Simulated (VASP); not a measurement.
# BaCuSeO (P4/nmm) in VASP: equation of state

Aim: energy against volume of BaCuSeO in PBE, for its equilibrium volume and stiffness.

Everything below comes from runs of VASP 6.6.1. Logs are shortened: lines on timing, memory, paths and dates and some standing lists are left out, and cuts for length are marked.

## (1) The crystal as given

Symmetry: P4/nmm, No. 129, tetragonal system. Conventional cell: a = 4.310 Å, b = 4.310 Å, c = 9.782 Å, α = 90.00°, β = 90.00°, γ = 90.00°. Ba (site symmetry 4mm) is surrounded by 4 O at 2.55 Å. Around Se (site symmetry 4mm) lie 4 Cu at 2.50 Å. Around Cu (site symmetry -4m2) lie 4 Se at 2.50 Å. Around O (site symmetry -4m2) lie 4 Ba at 2.55 Å.

The cell comes from a database or a generator and needn't be the stable form of this composition.

## (2) Equation of state, PBE, 21.35 Å³/atom (volume scaled by 0.94)

The input, INCAR:

```
SYSTEM = BaCuSeO
ALGO = Normal
EDIFF = 1E-7
ENCUT = 520
GGA = PE
ISIF = 2
ISMEAR = -1
LASPH = .TRUE.
LCHARG = .FALSE.
LREAL = .FALSE.
LWAVE = .FALSE.
NBANDS = 43
NELM = 80
PREC = Accurate
SIGMA = 0.05
```

The input, KPOINTS:

```
k-points
0
G
  6 6 3
  0 0 0
```

The input, POSCAR:

```
BaCuSeO
1.0
    4.2216801305      0.0000000000      0.0000000000
    0.0000000000      4.2216801305      0.0000000000
    0.0000000000      0.0000000000      9.5818832363
Ba Se Cu O
2 2 2 2
Direct
    0.5000000000      0.0000000000      0.3597740000
    0.0000000000      0.5000000000      0.6402260000
    0.0000000000      0.5000000000      0.1303160000
    0.5000000000      0.0000000000      0.8696840000
    0.0000000000      0.0000000000      0.0000000000
    0.5000000000      0.5000000000      0.0000000000
    0.0000000000      0.0000000000      0.5000000000
    0.5000000000      0.5000000000      0.5000000000
```

Potentials or basis: VASP PAW PBE potentials, release 64 (Ba_sv, Se, Cu, O).

Started as:

```
> cat potpaw_PBE.64/Ba_sv/POTCAR potpaw_PBE.64/Se/POTCAR potpaw_PBE.64/Cu/POTCAR potpaw_PBE.64/O/POTCAR > POTCAR
> mpirun -np 1 vasp_std > vasp.out
```

OUTCAR:

```text
SYSTEM = BaCuSeO
   EDIFF = 1E-7
   ENCUT = 520
   GGA = PE
   ISIF = 2
   ISMEAR = -1
   LASPH = .TRUE.
   LREAL = .FALSE.
   NELM = 80
   PREC = Accurate

 Found     20 irreducible k-points:

 Following reciprocal coordinates:
            Coordinates               Weight
  0.000000  0.000000  0.000000      1.000000
  0.166667  0.000000  0.000000      4.000000
  0.333333  0.000000  0.000000      4.000000
  0.500000  0.000000  0.000000      2.000000
  0.166667  0.166667  0.000000      4.000000
  0.333333  0.166667  0.000000      8.000000
   k-points           NKPTS =     20   k-points in BZ     NKDIM =     20   number of bands    NBANDS=     43
   number of dos      NEDOS =    301   number of ions     NIONS =      8
   total plane-waves  NPLWV =  73728
   dimension x,y,z NGX =    32 NGY =   32 NGZ =   72
   dimension x,y,z NGXF=    64 NGYF=   64 NGZF=  144
   ions per type =               2   2   2   2
   NGX,Y,Z   is equivalent  to a cutoff of  12.60, 12.60, 12.49 a.u.
   NGXF,Y,Z  is equivalent  to a cutoff of  25.20, 25.20, 24.98 a.u.
 SYSTEM =  BaCuSeO
   PREC   = accura    normal or accurate (medium, high low for compatibility)
   ISTART =      0    job   : 0-new  1-cont  2-samecut
   ICHARG =      2    charge: 1-file 2-atom 10-const
   ISPIN  =      1    spin polarized calculation?
   LNONCOLLINEAR =      F non collinear calculations
   LSORBIT =      F    spin-orbit coupling
   LASPH  =      T    aspherical Exc in radial PAW
   ENCUT  =  520.0 eV  38.22 Ry    6.18 a.u.   7.85  7.85 17.82*2*pi/ulx,y,z
   NELM   =     80;   NELMIN=  2; NELMDL= -5     # of ELM steps
   EDIFF  = 0.1E-06   stopping-criterion for ELM
   LREAL  =      F    real-space projection
   EDIFFG = 0.1E-05   stopping-criterion for IOM
   NSW    =      0    number of steps for IOM
   IBRION =     -1    ionic relax: 0-MD 1-quasi-New 2-CG
   NFREE  =      0    steps in history (QN), initial steepest desc. (CG)
   ISIF   =      2    stress and relaxation
   ISYM   =      2    0-nonsym 1-usesym 2-fastsym
   POTIM  = 0.5000    time-step for ionic-motion
   TEBEG  =    0.0;   TEEND  =   0.0 temperature during run
   PSTRESS=    0.0 pullay stress
   NELECT =      66.0000    total number of electrons
   NUPDOWN=      -1.0000    fix difference up-down
   EMIN   =  10.00;   EMAX   =-10.00  energy-range for DOS
   EFERMI =   0.00;   METHOD = LEGACY
   ISMEAR =    -1;   SIGMA  =   0.05  broadening in eV -4-tet -1-fermi 0-gaus
   EFERMI_NEDOS =   21; number of points for ismear=-14 and -15
   IALGO  =     38    algorithm
   IMIX   =      4    mixing-type and parameters
     AMIX     =   0.40;   BMIX     =  1.00
     AMIX_MAG =   1.60;   BMIX_MAG =  1.00
  volume/ion in A,a.u.               =      21.35       144.05
  Fermi-wavevector in a.u.,A,eV,Ry     =   1.192474  2.253449 19.347411  1.421995
  Thomas-Fermi vector in A             =   2.328511
   LORBIT       =      0    0 simple, 1 ext, 2 COOP (PROOUT), +10 PAW based schemes
   GGA     = PE    functional components
[... 5 lines left out ...]
 non-spin polarized calculation
  energy-cutoff  :      520.00
  volume of cell :      170.77
 maximum number of plane-waves:      4618
 NGX is ok and might be reduce to    32
   NGX = 15   NGY = 15   NGZ = 35

 number of electron      66.0000050 magnetization

 Free energy of the ion-electron system (eV)
  ---------------------------------------------------
  ext. energy  EPLUGINS =         0.00000000
  ---------------------------------------------------
  free energy    TOTEN  =       -37.88768951 eV

  energy without entropy =      -37.81479969  energy(sigma->0) =      -37.85124460

 E-fermi :   2.3663     XC(G=0):  -9.5669

 val. band max:        2.3633086485   @ k =   0.3333   0.0000   0.0000
 cond. band min:       2.3775091916   @ k =   0.3333   0.1667   0.0000
 fundamental gap:      0.0142005431
 Fermi energy:         2.3663161990

 k-point     1 :       0.0000    0.0000    0.0000
  band No.  band energies     occupation
      1     -22.7931      2.00000
[... 61 lines left out ...]
     11      -7.7815      2.00000
     12      -7.0447      2.00000
     13      -2.2251      2.00000
     14      -1.7135      2.00000
     15      -1.4241      2.00000
     16      -1.3337      2.00000
     17      -1.3283      2.00000
     18      -1.1417      2.00000
     19      -0.4966      2.00000
     20       0.1237      2.00000
     21       0.1554      2.00000
     22       0.2531      2.00000
     23       0.4265      2.00000
     24       0.4933      2.00000
     25       0.8409      2.00000
     26       1.0153      2.00000
     27       1.0509      2.00000
     28       1.1094      2.00000
     29       1.3110      2.00000
     30       1.7991      1.99998
     31       2.0578      1.99583
     32       2.2493      1.82430
     33       2.4895      0.15687
     34       2.5236      0.08246
     35       6.0995      0.00000
     36       6.2716      0.00000
     37       6.2882      0.00000
     38       7.7658      0.00000
     39       7.7999      0.00000
     40       8.0577      0.00000
     41       8.1937      0.00000
     42       8.5543      0.00000
     43       9.1767      0.00000

 k-point     6 :       0.3333    0.1667    0.0000
  band No.  band energies     occupation
      1     -22.6754      2.00000
      2     -22.5800      2.00000
      3     -13.6019      2.00000
      4     -13.3805      2.00000
      5     -10.7034      2.00000
      6     -10.3054      2.00000
      7      -8.2303      2.00000
      8      -7.9866      2.00000
      9      -7.9199      2.00000
     10      -7.8334      2.00000
     11      -7.5269      2.00000
     12      -7.0789      2.00000
     13      -2.4755      2.00000
     14      -2.2701      2.00000
     15      -1.3060      2.00000
     16      -1.2639      2.00000
     17      -1.1041      2.00000
     18      -1.0848      2.00000
     19      -0.3396      2.00000
     20       0.0011      2.00000
     21       0.0490      2.00000
     22       0.1293      2.00000
     23       0.2021      2.00000
     24       0.3388      2.00000
     25       1.0237      2.00000
     26       1.1646      2.00000
     27       1.2642      2.00000
     28       1.3837      2.00000
     29       1.3910      2.00000
     30       1.6641      2.00000
     31       1.8555      1.99993
     32       2.0128      1.99830
     33       2.1544      1.97157
     34       2.3775      0.88854
     35       6.4404      0.00000
     36       6.4511      0.00000
     37       7.0903      0.00000
     38       7.4604      0.00000
     39       7.9559      0.00000
     40       8.3616      0.00000
     41       8.5577      0.00000
     42       8.8751      0.00000
     43       9.1781      0.00000

 [... further k-points ...]
[... 5 lines left out ...]
  --------------------------------------------------------------------------------------
  -------------------------------------------------------------------------------------
  Total        4.1942120      4.1942120      3.6111728      0.0000000      0.0000000      0.0000000
  in kB       39.3495196     39.3495196     33.8795262      0.0000000      0.0000000      0.0000000
  external PRESSURE =      37.5261885 kB  Pullay stress =       0.0000000 kB

 VOLUME and BASIS-vectors are now :
 -----------------------------------------------------------------------------
  energy-cutoff  :      520.00
  volume of cell :      170.77
      direct lattice vectors                 reciprocal lattice vectors
     4.221680131  0.000000000  0.000000000     0.236872517  0.000000000  0.000000000
     0.000000000  4.221680131  0.000000000     0.000000000  0.236872517  0.000000000
     0.000000000  0.000000000  9.581883236     0.000000000  0.000000000  0.104363618

 POSITION                                       TOTAL-FORCE (eV/Angst)
 -----------------------------------------------------------------------------------
      2.11084      0.00000      3.44731        -0.000000      0.000000     -0.360338
      0.00000      2.11084      6.13457        -0.000000      0.000000      0.360338
      0.00000      2.11084      1.24867        -0.000000     -0.000000      0.353985
      2.11084      0.00000      8.33321         0.000000      0.000000     -0.353985
      0.00000      0.00000      0.00000        -0.000000     -0.000000      0.000000
      2.11084      2.11084      0.00000        -0.000000      0.000000      0.000000
      0.00000      0.00000      4.79094        -0.000000      0.000000      0.000000
      2.11084      2.11084      4.79094        -0.000000     -0.000000      0.000000
 -----------------------------------------------------------------------------------
    total drift:                                0.000000     -0.000000     -0.000000

  FREE ENERGIE OF THE ION-ELECTRON SYSTEM (eV)
  ---------------------------------------------------
  free  energy   TOTEN  =       -37.8876895054 eV

  energy  without entropy=      -37.8147996909  energy(sigma->0) =      -37.85124460
```

Run time: 4.2 min. Hardware: 1 thread of Intel Xeon Platinum 8175M at 2.50GHz (Skylake/Cascade Lake), shared host; peak memory 0.35 GiB.

What came out:

| Item | Value |
| --- | --- |
| Free energy | -37.8877 eV |
| Pressure | 3.8 GPa |
| Largest force | 0.360 eV/Å |
| Band gap on the k mesh | none (metal or under the smearing width) |

Caveat: the run has no spin polarisation; semilocal functionals often make such compounds metallic where correlation or magnetic order opens a gap, which also shifts bond lengths.

## (3) Equation of state, PBE, 21.80 Å³/atom (volume scaled by 0.96)

The input, INCAR:

```
SYSTEM = BaCuSeO
PREC = Accurate
ENCUT = 520
EDIFF = 1E-7
ISMEAR = -1
SIGMA = 0.05
LREAL = .False.
LASPH = .True.
NELM = 60
ALGO = Normal
ISIF = 2
LWAVE = .False.
LCHARG = .False.
GGA = PE
NBANDS = 43
```

The input, KPOINTS:

```
regular mesh
0
Gamma
  6 6 3
  0 0 0
```

POSCAR: that of step 2 with these lines changed.

```diff
@@ -2,5 +2,5 @@
 1.0
-    4.2216801305      0.0000000000      0.0000000000
-    0.0000000000      4.2216801305      0.0000000000
-    0.0000000000      0.0000000000      9.5818832363
+    4.2514112518      0.0000000000      0.0000000000
+    0.0000000000      4.2514112518      0.0000000000
+    0.0000000000      0.0000000000      9.6493635106
 Ba Se Cu O
```

Potentials or basis: VASP PAW PBE potentials, release 64 (Ba_sv, Se, Cu, O).

Started as:

```
> cat potpaw_PBE.64/Ba_sv/POTCAR potpaw_PBE.64/Se/POTCAR potpaw_PBE.64/Cu/POTCAR potpaw_PBE.64/O/POTCAR > POTCAR
> mpirun -np 1 vasp_std > vasp.out
```

Run time: 4.2 min. Hardware: 1 thread of Intel Xeon Platinum 8175M at 2.50GHz (Skylake/Cascade Lake), shared host; peak memory 0.35 GiB.

The run converged. Its results:

```yaml
Free_energy: -37.9570 eV
Pressure: 2.3 GPa
Largest_force: 0.197 eV/Å
Band_gap_on_the_k_mesh: none (metal or under the smearing width)
```

Caveat: the run has no spin polarisation; semilocal functionals often make such compounds metallic where correlation or magnetic order opens a gap, which also shifts bond lengths.

## (4) Equation of state, PBE, 22.26 Å³/atom (volume scaled by 0.98)

The input, INCAR:

```
SYSTEM = BaCuSeO
PREC = Accurate ; ENCUT = 520
EDIFF = 1E-7 ; ISMEAR = -1
SIGMA = 0.05 ; LREAL = .False.
LASPH = .True. ; NELM = 100
ALGO = Normal ; ISIF = 2
LWAVE = .False. ; LCHARG = .False.
GGA = PE ; NBANDS = 43
```

KPOINTS is that of step 3.

POSCAR: that of step 3 with these lines changed.

```diff
@@ -2,5 +2,5 @@
 1.0
-    4.2514112518      0.0000000000      0.0000000000
-    0.0000000000      4.2514112518      0.0000000000
-    0.0000000000      0.0000000000      9.6493635106
+    4.2807322560      0.0000000000      0.0000000000
+    0.0000000000      4.2807322560      0.0000000000
+    0.0000000000      0.0000000000      9.7159129481
 Ba Se Cu O
```

Started as:

```
> cat potpaw_PBE.64/Ba_sv/POTCAR potpaw_PBE.64/Se/POTCAR potpaw_PBE.64/Cu/POTCAR potpaw_PBE.64/O/POTCAR > POTCAR
> mpirun -np 1 vasp_std > vasp.out
```

It took 6.6 min on 1 thread of Intel Xeon Platinum 8175M at 2.50GHz (Skylake/Cascade Lake), shared host; peak memory 0.35 GiB.

Results (log left out):

```
Free energy            : -37.9945 eV
Pressure               : 1.0 GPa
Largest force          : 0.055 eV/Å
Band gap on the k mesh : none (metal or under the smearing width)
```

Caveat: the run has no spin polarisation; semilocal functionals often make such compounds metallic where correlation or magnetic order opens a gap, which also shifts bond lengths.

## (5) Equation of state, PBE, 23.16 Å³/atom (volume scaled by 1.02)

The input, INCAR:

```
SYSTEM = BaCuSeO
  PREC = Accurate
  ENCUT = 520
  EDIFF = 1E-7
  ISMEAR = -1
  SIGMA = 0.05
  LREAL = .FALSE.
  LASPH = .TRUE.
  NELM = 100
  ALGO = Normal
  ISIF = 2
  LWAVE = .FALSE.
  LCHARG = .FALSE.
  GGA = PE
  NBANDS = 43
```

The input, KPOINTS:

```
regular mesh
0
G
  6 6 3
  0 0 0
```

POSCAR: that of step 4 with these lines changed.

```diff
@@ -2,5 +2,5 @@
 1.0
-    4.2807322560      0.0000000000      0.0000000000
-    0.0000000000      4.2807322560      0.0000000000
-    0.0000000000      0.0000000000      9.7159129481
+    4.3381986066      0.0000000000      0.0000000000
+    0.0000000000      4.3381986066      0.0000000000
+    0.0000000000      0.0000000000      9.8463434508
 Ba Se Cu O
```

Started as:

```
> cat potpaw_PBE.64/Ba_sv/POTCAR potpaw_PBE.64/Se/POTCAR potpaw_PBE.64/Cu/POTCAR potpaw_PBE.64/O/POTCAR > POTCAR
> mpirun -np 1 vasp_std > vasp.out
```

Run time: 5 min. Hardware: 1 thread of Intel Xeon Platinum 8175M at 2.50GHz (Skylake/Cascade Lake), shared host; peak memory 0.37 GiB.

It converged, with:

```yaml
Free_energy: -37.9874 eV
Pressure: -1.3 GPa
Largest_force: 0.327 eV/Å
Band_gap_on_the_k_mesh: none (metal or under the smearing width)
```

Caveat: the run has no spin polarisation; semilocal functionals often make such compounds metallic where correlation or magnetic order opens a gap, which also shifts bond lengths.

## (6) Equation of state, PBE, 23.62 Å³/atom (volume scaled by 1.04)

The input, INCAR:

```
SYSTEM = BaCuSeO
PREC     = Accurate       ! precision mode
ENCUT    = 520            ! plane-wave cutoff, eV
EDIFF    = 1E-7           ! SCF threshold, eV
ISMEAR   = -1             ! smearing method
SIGMA    = 0.05           ! smearing width, eV
LREAL    = .FALSE.        ! projectors in reciprocal space
LASPH    = .TRUE.         ! aspherical terms in the spheres
NELM     = 80             ! most SCF steps
ALGO     = Normal         ! electronic algorithm
ISIF     = 2              ! what is computed and relaxed
LWAVE    = .FALSE.        ! write WAVECAR
LCHARG   = .FALSE.        ! write CHGCAR
GGA      = PE             ! functional
NBANDS   = 43             ! bands
```

KPOINTS is that of step 5.

POSCAR: that of step 5 with these lines changed.

```diff
@@ -2,5 +2,5 @@
 1.0
-    4.3381986066      0.0000000000      0.0000000000
-    0.0000000000      4.3381986066      0.0000000000
-    0.0000000000      0.0000000000      9.8463434508
+    4.3663695168      0.0000000000      0.0000000000
+    0.0000000000      4.3663695168      0.0000000000
+    0.0000000000      0.0000000000      9.9102825375
 Ba Se Cu O
```

Potentials or basis: VASP PAW PBE potentials, release 64 (Ba_sv, Se, Cu, O).

Started as:

```
> cat potpaw_PBE.64/Ba_sv/POTCAR potpaw_PBE.64/Se/POTCAR potpaw_PBE.64/Cu/POTCAR potpaw_PBE.64/O/POTCAR > POTCAR
> mpirun -np 1 vasp_std > vasp.out
```

It took 7.4 min on 1 thread of Intel Xeon Platinum 8175M at 2.50GHz (Skylake/Cascade Lake), shared host; peak memory 0.37 GiB.

The run converged. Its results:

* Free energy: -37.9486 eV
* Pressure: -2.2 GPa
* Largest force: 0.467 eV/Å
* Band gap on the k mesh: none (metal or under the smearing width)

Caveat: the run has no spin polarisation; semilocal functionals often make such compounds metallic where correlation or magnetic order opens a gap, which also shifts bond lengths.

## (7) Equation of state, PBE, 24.07 Å³/atom (volume scaled by 1.06)

The input, INCAR:

```
PREC     = Accurate       # precision mode
ENCUT    = 520            # plane-wave cutoff, eV
EDIFF    = 1E-7           # SCF threshold, eV
ISMEAR   = -1             # smearing method
SIGMA    = 0.05           # smearing width, eV
LREAL    = F              # projectors in reciprocal space
LASPH    = T              # aspherical terms in the spheres
NELM     = 60             # most SCF steps
ALGO     = Normal         # electronic algorithm
ISIF     = 2              # what is computed and relaxed
LWAVE    = F              # write WAVECAR
LCHARG   = F              # write CHGCAR
GGA      = PE             # functional
NBANDS   = 43             # bands
```

The input, KPOINTS:

```
regular mesh
0
Gamma
  6 6 3
```

POSCAR: that of step 6 with these lines changed.

```diff
@@ -2,5 +2,5 @@
 1.0
-    4.3663695168      0.0000000000      0.0000000000
-    0.0000000000      4.3663695168      0.0000000000
-    0.0000000000      0.0000000000      9.9102825375
+    4.3941815374      0.0000000000      0.0000000000
+    0.0000000000      4.3941815374      0.0000000000
+    0.0000000000      0.0000000000      9.9734070581
 Ba Se Cu O
```

Started as:

```
> cat potpaw_PBE.64/Ba_sv/POTCAR potpaw_PBE.64/Se/POTCAR potpaw_PBE.64/Cu/POTCAR potpaw_PBE.64/O/POTCAR > POTCAR
> mpirun -np 1 vasp_std > vasp.out
```

It took 6.6 min on 1 thread of Intel Xeon Platinum 8175M at 2.50GHz (Skylake/Cascade Lake), shared host; peak memory 0.41 GiB.

The run converged. Its results:

```yaml
Free_energy: -37.8895 eV
Pressure: -3.1 GPa
Largest_force: 0.595 eV/Å
Band_gap_on_the_k_mesh: none (metal or under the smearing width)
```

Caveat: the run has no spin polarisation; semilocal functionals often make such compounds metallic where correlation or magnetic order opens a gap, which also shifts bond lengths.

## (8) Equation of state, PBE

Potentials or basis: VASP PAW PBE potentials, release 64 (Ba_sv, Se, Cu, O).

This step only gathers the single runs of the series.

Results:

- Equilibrium volume: 22.64 Å³/atom
- Bulk modulus at fixed shape and positions: 57 GPa
- Pressure derivative of the bulk modulus: 4.6

Energy against volume, from the lowest point:
| volume (Å³/atom) | energy (meV/atom) |
| --- | --- |
| 21.347 | 14.50 |
| 21.801 | 5.83 |
| 22.255 | 1.14 |
| 22.709 | 0.00 |
| 23.163 | 2.03 |
| 23.618 | 6.88 |
| 24.072 | 14.28 |

Caveat: the cell was scaled at fixed shape and fractional positions, which overstates the stiffness of a crystal with free parameters, most of all of layers and chains; the run has no spin polarisation. Spin-orbit coupling is left out, which matters for the levels of Ba.
